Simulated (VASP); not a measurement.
# Dynamics of SrIr2 at finite temperature, part 2 of 3

How do the atoms of SrIr2 move at these temperatures? The start is a cell from a database of measured crystal structures.

VASP 6.6.1; PBEsol; plane waves and PAW (Ir, Sr_sv).

So far. Step 2 (Relax the host): The run ended after 3 ionic steps, 0.025 eV below its first step, once forces and stress met EDIFFG = -0.02.

The database entry behind the starting cell differs from later determinations by our own check (an axis about 1.2 % short against later determinations), so it need not match the best structure at ambient conditions.

### Step 3. Molecular dynamics

System of this step: SrIr2. Symmetry: Fd-3m, No. 227, cubic system. Conventional cell: a = 7.647 Å, b = 7.647 Å, c = 7.647 Å, α = 90.00°, β = 90.00°, γ = 90.00°. Ir has 6 Ir at 2.70 Å and 6 Sr at 3.17 Å nearest. Sr has 12 Ir at 3.17 Å and 4 Sr at 3.31 Å nearest. Farther neighbours are not listed.

Few k-points, a looser threshold and, at fixed cell, a modest cutoff make many steps affordable, at some cost in the accuracy of forces and more in that of pressure. The electronic smearing is set to the highest ionic temperature of the stage, and to no less than 300 K.

Input file INCAR:

```
SYSTEM = SrIr2
PREC = Normal
ENCUT = 220
EDIFF = 1E-04
NELM = 120
ISMEAR = -1
SIGMA = 0.0259
LREAL = Auto
ALGO = VeryFast
GGA = PS
NBANDS = 138
LWAVE = .FALSE.
LCHARG = .FALSE.
NCORE = 4
IBRION = 0
NSW = 120
POTIM = 2
TEBEG = 300
TEEND = 300
ISYM = 0
ISIF = 2
NELMIN = 4
MAXMIX = 40
NBLOCK = 1
RANDOM_SEED = 119161 0 0
NWRITE = 1
MDALGO = 1
ANDERSEN_PROB = 0.1
```

Input file POSCAR:

```
SrIr2
1.0
    7.6474700722      0.0000000000      0.0000000000
    0.0000000000      7.6474700722      0.0000000000
    0.0000000000      0.0000000000      7.6474700722
Ir Sr
16 8
Direct
    0.3750000000      0.1250000000      0.3750000000
    0.8750000000      0.6250000000      0.3750000000
    0.8750000000      0.1250000000      0.8750000000
    0.3750000000      0.6250000000      0.8750000000
    0.3750000000      0.3750000000      0.1250000000
    0.8750000000      0.8750000000      0.1250000000
    0.8750000000      0.3750000000      0.6250000000
    0.3750000000      0.8750000000      0.6250000000
    0.1250000000      0.3750000000      0.3750000000
    0.6250000000      0.8750000000      0.3750000000
    0.6250000000      0.3750000000      0.8750000000
    0.1250000000      0.8750000000      0.8750000000
    0.1250000000      0.1250000000      0.1250000000
    0.6250000000      0.6250000000      0.1250000000
    0.6250000000      0.1250000000      0.6250000000
    0.1250000000      0.6250000000      0.6250000000
    0.7500000000      0.7500000000      0.7500000000
    0.2500000000      0.2500000000      0.7500000000
    0.2500000000      0.7500000000      0.2500000000
    0.7500000000      0.2500000000      0.2500000000
    0.5000000000      0.5000000000      0.5000000000
    0.0000000000      0.0000000000      0.5000000000
    0.0000000000      0.5000000000      0.0000000000
    0.5000000000      0.0000000000      0.0000000000
```

Input file KPOINTS:

```
Automatic mesh
0
Monkhorst-Pack
2 2 2
0 0 0
```

PAW data sets: Ir and Sr_sv (PBE family, release 64).

On the command line:

```console
mpirun -np 4 vasp_std
```

Log:

```text
[banner, memory and clock lines left out]
running    4 mpi-ranks, on    1 nodes
 distrk:  each k-point on    4 cores,    1 groups
 distr:  one band on    4 cores,    1 groups

 POSCAR found type information on POSCAR IrSr
 POSCAR found :  2 types and      24 ions
 [... a notice as in an earlier step ...]

 LDA part: xc-table for (Slater+PW92), standard interpolation
 POSCAR, INCAR and KPOINTS ok, starting setup
 FFT: planning ... GRIDC
 FFT: planning ... GRID_SOFT
 FFT: planning ... GRID
 WAVECAR not read
 prediction of wavefunctions initialized - no I/O
 entering main loop
       N       E                     dE             d eps       ncg     rms          rms(c)
RMM:   1     0.134064655390E+04    0.13406E+04   -0.54237E+04   552   0.707E+02
RMM:   2     0.177724360736E+03   -0.11629E+04   -0.14717E+04   552   0.257E+02
RMM:   3    -0.192290996578E+02   -0.19695E+03   -0.26983E+03   552   0.135E+02
RMM:   4    -0.111846962575E+03   -0.92618E+02   -0.71236E+02   552   0.820E+01
RMM:   5    -0.145660662561E+03   -0.33814E+02   -0.30358E+02   552   0.533E+01
RMM:   6    -0.164220863594E+03   -0.18560E+02   -0.16963E+02   552   0.378E+01
RMM:   7    -0.174940418182E+03   -0.10720E+02   -0.10086E+02   552   0.294E+01
RMM:   8    -0.181694057110E+03   -0.67536E+01   -0.64010E+01   552   0.225E+01
RMM:   9    -0.191338900631E+03   -0.96448E+01   -0.94974E+01  1894   0.187E+01
RMM:  10    -0.193374845343E+03   -0.20359E+01   -0.18051E+01  1986   0.489E+00
RMM:  11    -0.193836220571E+03   -0.46138E+00   -0.34608E+00  1993   0.257E+00
RMM:  12    -0.193993431190E+03   -0.15721E+00   -0.13309E+00  1992   0.153E+00    0.124E+02
RMM:  13    -0.178056518261E+03    0.15937E+02   -0.95543E+01  1802   0.235E+01    0.318E+01
RMM:  14    -0.177187631748E+03    0.86889E+00   -0.59566E+00  1724   0.501E+00    0.189E+01
RMM:  15    -0.178080437327E+03   -0.89281E+00   -0.38111E+00  1773   0.384E+00    0.113E+01
RMM:  16    -0.177050061970E+03    0.10304E+01   -0.18232E+00  1585   0.291E+00    0.426E+00
RMM:  17    -0.177036825667E+03    0.13236E-01   -0.54141E-01  1658   0.149E+00    0.283E+00
RMM:  18    -0.177012442663E+03    0.24383E-01   -0.17851E-01  1750   0.892E-01    0.148E+00
RMM:  19    -0.177008332265E+03    0.41104E-02   -0.77706E-02  1893   0.518E-01    0.966E-01
RMM:  20    -0.177012693939E+03   -0.43617E-02   -0.39942E-02  1813   0.401E-01    0.761E-01
RMM:  21    -0.177007774472E+03    0.49195E-02   -0.21790E-02  1736   0.324E-01    0.276E-01
RMM:  22    -0.177008723922E+03   -0.94945E-03   -0.10825E-02  1913   0.186E-01    0.280E-01
RMM:  23    -0.177008309680E+03    0.41424E-03   -0.48378E-03  1888   0.127E-01    0.146E-01
RMM:  24    -0.177008474576E+03   -0.16490E-03   -0.25458E-03  1758   0.868E-02    0.114E-01
RMM:  25    -0.177008566714E+03   -0.92138E-04   -0.13332E-03  1531   0.661E-02    0.549E-02
RMM:  26    -0.177008610422E+03   -0.43708E-04   -0.78676E-04  1141   0.507E-02
      1 T=   300. E= -.17611670E+03 F= -.17700861E+03 E0= -.17695770E+03  EK= 0.89191E+00 SP= 0.00E+00 SK= 0.00E+00
 bond charge predicted
       N       E                     dE             d eps       ncg     rms          rms(c)
RMM:   1    -0.176994461208E+03    0.14106E-01   -0.15043E+00  1104   0.270E+00    0.389E-01
RMM:   2    -0.177004926841E+03   -0.10466E-01   -0.10806E-01  1114   0.973E-01    0.416E-01
RMM:   3    -0.177006312455E+03   -0.13856E-02   -0.26068E-02  1522   0.423E-01    0.346E-01
RMM:   4    -0.177006556756E+03   -0.24430E-03   -0.80379E-03  1734   0.196E-01    0.265E-01
RMM:   5    -0.177006706180E+03   -0.14942E-03   -0.24652E-03  1576   0.971E-02    0.224E-01
RMM:   6    -0.177006714396E+03   -0.82152E-05   -0.15272E-03  1426   0.878E-02    0.123E-01
RMM:   7    -0.177006707416E+03    0.69791E-05   -0.98135E-04  1331   0.780E-02
      2 T=   305. E= -.17609869E+03 F= -.17700671E+03 E0= -.17695589E+03  EK= 0.90802E+00 SP= 0.00E+00 SK= 0.00E+00
[... from here on, the cycles between the ionic steps are left out ...]
      3 T=   311. E= -.17607483E+03 F= -.17700043E+03 E0= -.17694985E+03  EK= 0.92561E+00 SP= 0.00E+00 SK= 0.00E+00
      5 T=   273. E= -.17616560E+03 F= -.17697629E+03 E0= -.17692635E+03  EK= 0.81069E+00 SP= 0.00E+00 SK= 0.00E+00
      7 T=   270. E= -.17614224E+03 F= -.17694474E+03 E0= -.17689591E+03  EK= 0.80250E+00 SP= 0.00E+00 SK= 0.00E+00
      9 T=   245. E= -.17617721E+03 F= -.17690529E+03 E0= -.17685789E+03  EK= 0.72809E+00 SP= 0.00E+00 SK= 0.00E+00
     11 T=   278. E= -.17603048E+03 F= -.17685796E+03 E0= -.17681253E+03  EK= 0.82748E+00 SP= 0.00E+00 SK= 0.00E+00
[...]
WARNING in EDDRMM: call to ZHEGV failed, returncode =   6  3     50
     13 T=   242. E= -.17608650E+03 F= -.17680697E+03 E0= -.17676387E+03  EK= 0.72047E+00 SP= 0.00E+00 SK= 0.00E+00
     15 T=   245. E= -.17603913E+03 F= -.17676774E+03 E0= -.17672637E+03  EK= 0.72861E+00 SP= 0.00E+00 SK= 0.00E+00
     17 T=   228. E= -.17604052E+03 F= -.17671981E+03 E0= -.17667991E+03  EK= 0.67929E+00 SP= 0.00E+00 SK= 0.00E+00
     19 T=   219. E= -.17602040E+03 F= -.17667109E+03 E0= -.17663279E+03  EK= 0.65069E+00 SP= 0.00E+00 SK= 0.00E+00
     21 T=   235. E= -.17593289E+03 F= -.17663079E+03 E0= -.17659466E+03  EK= 0.69790E+00 SP= 0.00E+00 SK= 0.00E+00
     23 T=   267. E= -.17582826E+03 F= -.17662334E+03 E0= -.17658910E+03  EK= 0.79508E+00 SP= 0.00E+00 SK= 0.00E+00
     25 T=   295. E= -.17573099E+03 F= -.17660883E+03 E0= -.17657526E+03  EK= 0.87784E+00 SP= 0.00E+00 SK= 0.00E+00
     27 T=   234. E= -.17589190E+03 F= -.17658795E+03 E0= -.17655505E+03  EK= 0.69605E+00 SP= 0.00E+00 SK= 0.00E+00
     29 T=   255. E= -.17580716E+03 F= -.17656431E+03 E0= -.17653113E+03  EK= 0.75715E+00 SP= 0.00E+00 SK= 0.00E+00
     31 T=   207. E= -.17592655E+03 F= -.17654049E+03 E0= -.17650763E+03  EK= 0.61394E+00 SP= 0.00E+00 SK= 0.00E+00
     33 T=   217. E= -.17587619E+03 F= -.17652250E+03 E0= -.17648947E+03  EK= 0.64632E+00 SP= 0.00E+00 SK= 0.00E+00
     35 T=   212. E= -.17587842E+03 F= -.17651008E+03 E0= -.17647687E+03  EK= 0.63166E+00 SP= 0.00E+00 SK= 0.00E+00
     37 T=   223. E= -.17583801E+03 F= -.17650226E+03 E0= -.17646930E+03  EK= 0.66425E+00 SP= 0.00E+00 SK= 0.00E+00
     39 T=   212. E= -.17587017E+03 F= -.17650101E+03 E0= -.17646853E+03  EK= 0.63084E+00 SP= 0.00E+00 SK= 0.00E+00
     41 T=   211. E= -.17587427E+03 F= -.17650033E+03 E0= -.17646864E+03  EK= 0.62606E+00 SP= 0.00E+00 SK= 0.00E+00
     43 T=   252. E= -.17574765E+03 F= -.17649647E+03 E0= -.17646549E+03  EK= 0.74882E+00 SP= 0.00E+00 SK= 0.00E+00
     45 T=   253. E= -.17571954E+03 F= -.17647205E+03 E0= -.17644160E+03  EK= 0.75250E+00 SP= 0.00E+00 SK= 0.00E+00
     47 T=   233. E= -.17574510E+03 F= -.17643663E+03 E0= -.17640647E+03  EK= 0.69154E+00 SP= 0.00E+00 SK= 0.00E+00
     49 T=   216. E= -.17576298E+03 F= -.17640561E+03 E0= -.17637542E+03  EK= 0.64263E+00 SP= 0.00E+00 SK= 0.00E+00
     51 T=   257. E= -.17561318E+03 F= -.17637759E+03 E0= -.17634809E+03  EK= 0.76440E+00 SP= 0.00E+00 SK= 0.00E+00
     53 T=   258. E= -.17557784E+03 F= -.17634634E+03 E0= -.17631744E+03  EK= 0.76851E+00 SP= 0.00E+00 SK= 0.00E+00
     55 T=   249. E= -.17558332E+03 F= -.17632466E+03 E0= -.17629621E+03  EK= 0.74134E+00 SP= 0.00E+00 SK= 0.00E+00
     57 T=   217. E= -.17566558E+03 F= -.17631211E+03 E0= -.17628407E+03  EK= 0.64653E+00 SP= 0.00E+00 SK= 0.00E+00
     59 T=   215. E= -.17566956E+03 F= -.17630956E+03 E0= -.17628176E+03  EK= 0.64000E+00 SP= 0.00E+00 SK= 0.00E+00
     61 T=   227. E= -.17563260E+03 F= -.17630687E+03 E0= -.17627905E+03  EK= 0.67427E+00 SP= 0.00E+00 SK= 0.00E+00
     63 T=   247. E= -.17557112E+03 F= -.17630619E+03 E0= -.17627865E+03  EK= 0.73507E+00 SP= 0.00E+00 SK= 0.00E+00
     65 T=   253. E= -.17553816E+03 F= -.17629136E+03 E0= -.17626396E+03  EK= 0.75320E+00 SP= 0.00E+00 SK= 0.00E+00
     67 T=   236. E= -.17557935E+03 F= -.17628166E+03 E0= -.17625450E+03  EK= 0.70230E+00 SP= 0.00E+00 SK= 0.00E+00
     69 T=   212. E= -.17564086E+03 F= -.17627242E+03 E0= -.17624550E+03  EK= 0.63155E+00 SP= 0.00E+00 SK= 0.00E+00
     71 T=   250. E= -.17551450E+03 F= -.17625687E+03 E0= -.17622996E+03  EK= 0.74237E+00 SP= 0.00E+00 SK= 0.00E+00
     73 T=   229. E= -.17555650E+03 F= -.17623618E+03 E0= -.17620927E+03  EK= 0.67968E+00 SP= 0.00E+00 SK= 0.00E+00
     75 T=   235. E= -.17552760E+03 F= -.17622639E+03 E0= -.17619953E+03  EK= 0.69878E+00 SP= 0.00E+00 SK= 0.00E+00
     77 T=   288. E= -.17536400E+03 F= -.17621986E+03 E0= -.17619297E+03  EK= 0.85586E+00 SP= 0.00E+00 SK= 0.00E+00
     79 T=   377. E= -.17505111E+03 F= -.17617204E+03 E0= -.17614506E+03  EK= 0.11209E+01 SP= 0.00E+00 SK= 0.00E+00
     81 T=   323. E= -.17514532E+03 F= -.17610466E+03 E0= -.17607744E+03  EK= 0.95934E+00 SP= 0.00E+00 SK= 0.00E+00
     83 T=   322. E= -.17511810E+03 F= -.17607420E+03 E0= -.17604633E+03  EK= 0.95610E+00 SP= 0.00E+00 SK= 0.00E+00
     85 T=   291. E= -.17520119E+03 F= -.17606645E+03 E0= -.17603791E+03  EK= 0.86527E+00 SP= 0.00E+00 SK= 0.00E+00
     87 T=   313. E= -.17516715E+03 F= -.17609745E+03 E0= -.17606817E+03  EK= 0.93030E+00 SP= 0.00E+00 SK= 0.00E+00
     89 T=   293. E= -.17525073E+03 F= -.17612036E+03 E0= -.17609036E+03  EK= 0.86963E+00 SP= 0.00E+00 SK= 0.00E+00
     91 T=   299. E= -.17522878E+03 F= -.17611880E+03 E0= -.17608835E+03  EK= 0.89002E+00 SP= 0.00E+00 SK= 0.00E+00
     93 T=   311. E= -.17519569E+03 F= -.17611912E+03 E0= -.17608811E+03  EK= 0.92343E+00 SP= 0.00E+00 SK= 0.00E+00
     95 T=   313. E= -.17516248E+03 F= -.17609395E+03 E0= -.17606213E+03  EK= 0.93147E+00 SP= 0.00E+00 SK= 0.00E+00
     97 T=   316. E= -.17512417E+03 F= -.17606386E+03 E0= -.17603126E+03  EK= 0.93969E+00 SP= 0.00E+00 SK= 0.00E+00
     99 T=   204. E= -.17543063E+03 F= -.17603782E+03 E0= -.17600468E+03  EK= 0.60719E+00 SP= 0.00E+00 SK= 0.00E+00
    101 T=   202. E= -.17541194E+03 F= -.17601352E+03 E0= -.17598039E+03  EK= 0.60158E+00 SP= 0.00E+00 SK= 0.00E+00
    103 T=   269. E= -.17519398E+03 F= -.17599464E+03 E0= -.17596166E+03  EK= 0.80066E+00 SP= 0.00E+00 SK= 0.00E+00
    105 T=   282. E= -.17515240E+03 F= -.17599120E+03 E0= -.17595876E+03  EK= 0.83880E+00 SP= 0.00E+00 SK= 0.00E+00
    107 T=   306. E= -.17509140E+03 F= -.17600166E+03 E0= -.17596965E+03  EK= 0.91026E+00 SP= 0.00E+00 SK= 0.00E+00
    109 T=   382. E= -.17487769E+03 F= -.17601191E+03 E0= -.17598011E+03  EK= 0.11342E+01 SP= 0.00E+00 SK= 0.00E+00
    111 T=   345. E= -.17499848E+03 F= -.17602389E+03 E0= -.17599204E+03  EK= 0.10254E+01 SP= 0.00E+00 SK= 0.00E+00
    113 T=   330. E= -.17504512E+03 F= -.17602697E+03 E0= -.17599518E+03  EK= 0.98185E+00 SP= 0.00E+00 SK= 0.00E+00
    115 T=   320. E= -.17507484E+03 F= -.17602556E+03 E0= -.17599370E+03  EK= 0.95072E+00 SP= 0.00E+00 SK= 0.00E+00
    117 T=   305. E= -.17511363E+03 F= -.17602114E+03 E0= -.17598958E+03  EK= 0.90751E+00 SP= 0.00E+00 SK= 0.00E+00
    119 T=   299. E= -.17512512E+03 F= -.17601344E+03 E0= -.17598205E+03  EK= 0.88832E+00 SP= 0.00E+00 SK= 0.00E+00
 bond charge predicted
 prediction of wavefunctions
       N       E                     dE             d eps       ncg     rms          rms(c)
RMM:   1    -0.176012382995E+03    0.10534E-02   -0.68477E-04  1113   0.864E-02    0.971E-02
RMM:   2    -0.176012319972E+03    0.63023E-04   -0.38981E-04   868   0.540E-02    0.517E-02
RMM:   3    -0.176012312344E+03    0.76279E-05   -0.15391E-04   665   0.376E-02    0.339E-02
RMM:   4    -0.176012315041E+03   -0.26964E-05   -0.66741E-05   603   0.225E-02
    120 T=   289. E= -.17515344E+03 F= -.17601232E+03 E0= -.17598099E+03  EK= 0.85888E+00 SP= 0.00E+00 SK= 0.00E+00
 bond charge predicted
 prediction of wavefunctions
 wavefunctions rotated
```

The job ended after 12 min (4 MPI ranks of AMD EPYC 7R43, shared host; peak memory 0.47 GiB; 49 min of CPU time).

[end of part 2 of 3]

[Lines on the potential files, build, host, timing and source positions are cut from VASP's logs without a mark.]

[Logs are printed without paths, hosts, clocks, repeated set-up lines and the standing remarks that a program may print on its own settings, such as how far it seeks lower states.]

[Hosts, paths, dates, database ids (printed as entryN), source tags and the programs' standing remarks are cut or masked in the printed files.]

[Runs that stopped without an error message from VASP are left out.]
